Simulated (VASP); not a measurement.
**VASP 6.6.1 run: RbCaBr3**

INCAR

```
GGA = PE
ENCUT = 520
ISIF = 2
EDIFF = 1E-7
LCHARG = .FALSE.
LWAVE = .FALSE.
NELMIN = 8
NSW = 0
ISMEAR = -1
LASPH = .TRUE.
IBRION = -1
SIGMA = 0.02
PREC = Accurate
LREAL = .FALSE.
NELM = 120
NBANDS = 28
```

KPOINTS

```
KPOINTS created by Atomic Simulation Environment
0
Gamma
4 4 4
0 0 0
```

POSCAR

```
Rb Ca Br
 1.0000000000000000
     5.8048722764000003    0.0000000000000000    0.0000000000000000
     0.0000000000000000    5.8048722764000003    0.0000000000000000
     0.0000000000000000    0.0000000000000000    5.6354020367000004
 Rb  Ca  Br
   1   1   3
Cartesian
  2.9024361382000006  2.9024361382000006  2.8177010183500006
  0.0000000000000000  0.0000000000000000  0.0000000000000000
  2.9024361382000006  0.0000000000000000  0.0000000000000000
  0.0000000000000000  2.9024361382000006  0.0000000000000000
  0.0000000000000000  0.0000000000000000  2.8177010183500006
```

The recommended PBE PAW datasets give the neutral cell 40 valence electrons.

Command

```
mpirun -np 1 vasp_std
```

OSZICAR

```
N       E                     dE             d eps       ncg     rms          rms(c)
DAV:   1     0.306993632071E+03    0.30699E+03   -0.17252E+04  1008   0.122E+03
DAV:   2     0.720608851897E+01   -0.29979E+03   -0.29208E+03  1260   0.269E+02
DAV:   3    -0.169467998027E+02   -0.24153E+02   -0.24079E+02  1416   0.763E+01
DAV:   4    -0.178509757921E+02   -0.90418E+00   -0.90193E+00  1744   0.126E+01
DAV:   5    -0.178757442361E+02   -0.24768E-01   -0.24767E-01  1408   0.161E+00    0.454E+00
DAV:   6    -0.175569736387E+02    0.31877E+00   -0.55090E-01  1172   0.273E+00    0.278E+00
DAV:   7    -0.174931907101E+02    0.63783E-01   -0.36107E-01  1328   0.244E+00    0.958E-01
DAV:   8    -0.174938066830E+02   -0.61597E-03   -0.41079E-02  1508   0.961E-01    0.178E-01
DAV:   9    -0.174941338805E+02   -0.32720E-03   -0.21845E-03  1380   0.261E-01    0.983E-02
DAV:  10    -0.174942869253E+02   -0.15304E-03   -0.94772E-04  1284   0.163E-01    0.305E-02
DAV:  11    -0.174942873245E+02   -0.39928E-06   -0.93897E-05  1496   0.524E-02    0.112E-02
DAV:  12    -0.174942913495E+02   -0.40250E-05   -0.65326E-06  1604   0.127E-02    0.458E-03
DAV:  13    -0.174942922364E+02   -0.88693E-06   -0.14166E-06  1276   0.729E-03    0.991E-04
DAV:  14    -0.174942923376E+02   -0.10120E-06   -0.71207E-08  1052   0.144E-03    0.292E-04
DAV:  15    -0.174942923936E+02   -0.55993E-07   -0.19168E-08   752   0.806E-04
   1 F= -.17494292E+02 E0= -.17494292E+02  d E =-.592405E-13
```

From OUTCAR

```
k-points           NKPTS =     18   k-points in BZ     NKDIM =     18   number of bands    NBANDS=     28

   NELECT =      40.0000    total number of electrons

   dimension x,y,z NGX =    48 NGY =   48 NGZ =   42
   dimension x,y,z NGXF=    96 NGYF=   96 NGZF=   84

  energy-cutoff  :      520.00
  volume of cell :      189.89
      direct lattice vectors                 reciprocal lattice vectors
     5.804872276  0.000000000  0.000000000     0.172269079  0.000000000  0.000000000
     0.000000000  5.804872276  0.000000000     0.000000000  0.172269079  0.000000000
     0.000000000  0.000000000  5.635402037     0.000000000  0.000000000  0.177449629

 k-points in reciprocal lattice and weights: KPOINTS created by Atomic Simulation Env
   0.00000000  0.00000000  0.00000000       0.016
   0.25000000  0.00000000  0.00000000       0.062
   0.50000000  0.00000000  0.00000000       0.031
   0.25000000  0.25000000  0.00000000       0.062
   0.50000000  0.25000000  0.00000000       0.062
   0.50000000  0.50000000  0.00000000       0.016
   0.00000000  0.00000000  0.25000000       0.031
   0.25000000  0.00000000  0.25000000       0.125
   ...

 E-fermi :  -0.4479

 k-point     1 :       0.0000    0.0000    0.0000
  band No.  band energies     occupation
      1     -40.1122      2.00000
      2     -26.3877      2.00000
      3     -21.1475      2.00000
      4     -21.1385      2.00000
      5     -21.1385      2.00000
      6     -14.0279      2.00000
      7     -13.7257      2.00000
      8     -13.6792      2.00000
      9     -10.4497      2.00000
     10     -10.4497      2.00000
     11     -10.4468      2.00000
     12      -2.7789      2.00000
     13      -2.7789      2.00000
     14      -2.7635      2.00000
     15      -1.5736      2.00000
     16      -1.5736      2.00000
     17      -1.5354      2.00000
     18      -1.3144      2.00000
     19      -1.3144      2.00000
     20      -1.3116      2.00000
     21       3.0246      0.00000
     22       3.7587      0.00000
     23       3.7587      0.00000
     24       3.7654      0.00000
     25       4.8590      0.00000
     26       4.9169      0.00000
     27       5.1027      0.00000
     28       5.1890      0.00000

 k-point     2 :       0.2500    0.0000    0.0000
  band No.  band energies     occupation
      1     -40.1122      2.00000
      2     -26.3876      2.00000
      3     -21.1475      2.00000
      4     -21.1452      2.00000
      5     -21.1385      2.00000
      6     -13.9919      2.00000
      7     -13.7193      2.00000
      8     -13.6834      2.00000
      9     -10.4485      2.00000
     10     -10.4456      2.00000
     11     -10.4449      2.00000
     12      -2.8322      2.00000
     13      -2.7090      2.00000
     14      -2.6912      2.00000
     15      -1.7752      2.00000
     16      -1.6922      2.00000
     17      -1.6581      2.00000
     18      -1.6409      2.00000
     19      -1.3830      2.00000
     20      -1.3823      2.00000
     21       3.6656      0.00000
     22       3.8173      0.00000
     23       4.1892      0.00000
     24       4.2037      0.00000
     25       4.9052      0.00000
     26       5.0529      0.00000
     27       5.4447      0.00000
     28       5.6024      0.00000

 ...

  Total       -0.5068530     -0.5068530      0.7412646      0.0000000     -0.0000000      0.0000000
  in kB       -4.2764396     -4.2764396      6.2542261      0.0000000     -0.0000000      0.0000000
  external PRESSURE =      -0.7662177 kB  Pullay stress =       0.0000000 kB

 POSITION                                       TOTAL-FORCE (eV/Angst)
 -----------------------------------------------------------------------------------
      2.90244      2.90244      2.81770         0.000000      0.000000      0.000000
      0.00000      0.00000      0.00000         0.000000      0.000000      0.000000
      2.90244      0.00000      0.00000         0.000000      0.000000      0.000000
      0.00000      2.90244      0.00000         0.000000      0.000000      0.000000
      0.00000      0.00000      2.81770         0.000000      0.000000      0.000000
 -----------------------------------------------------------------------------------
    total drift:                                0.000000     -0.000000      0.000000

  FREE ENERGIE OF THE ION-ELECTRON SYSTEM (eV)
  ---------------------------------------------------
  free  energy   TOTEN  =       -17.4942923936 eV

  energy  without entropy=      -17.4942923936  energy(sigma->0) =      -17.49429239
```

It converged. Results: gap between bands v and c on the k mesh 4.04 eV; least direct gap on the k mesh 4.34 eV; pressure -0.1 GPa. Band v is the last that the valence electrons fill when counted band by band, and c is the next.

On sound settings PBE gives a gap of 4.04 eV on its mesh and a pressure of -0.1 GPa for the intended cell.

The run took about 74 s on one core of a shared host (Intel Xeon Platinum 8488C) and held 0.34 GiB at most.
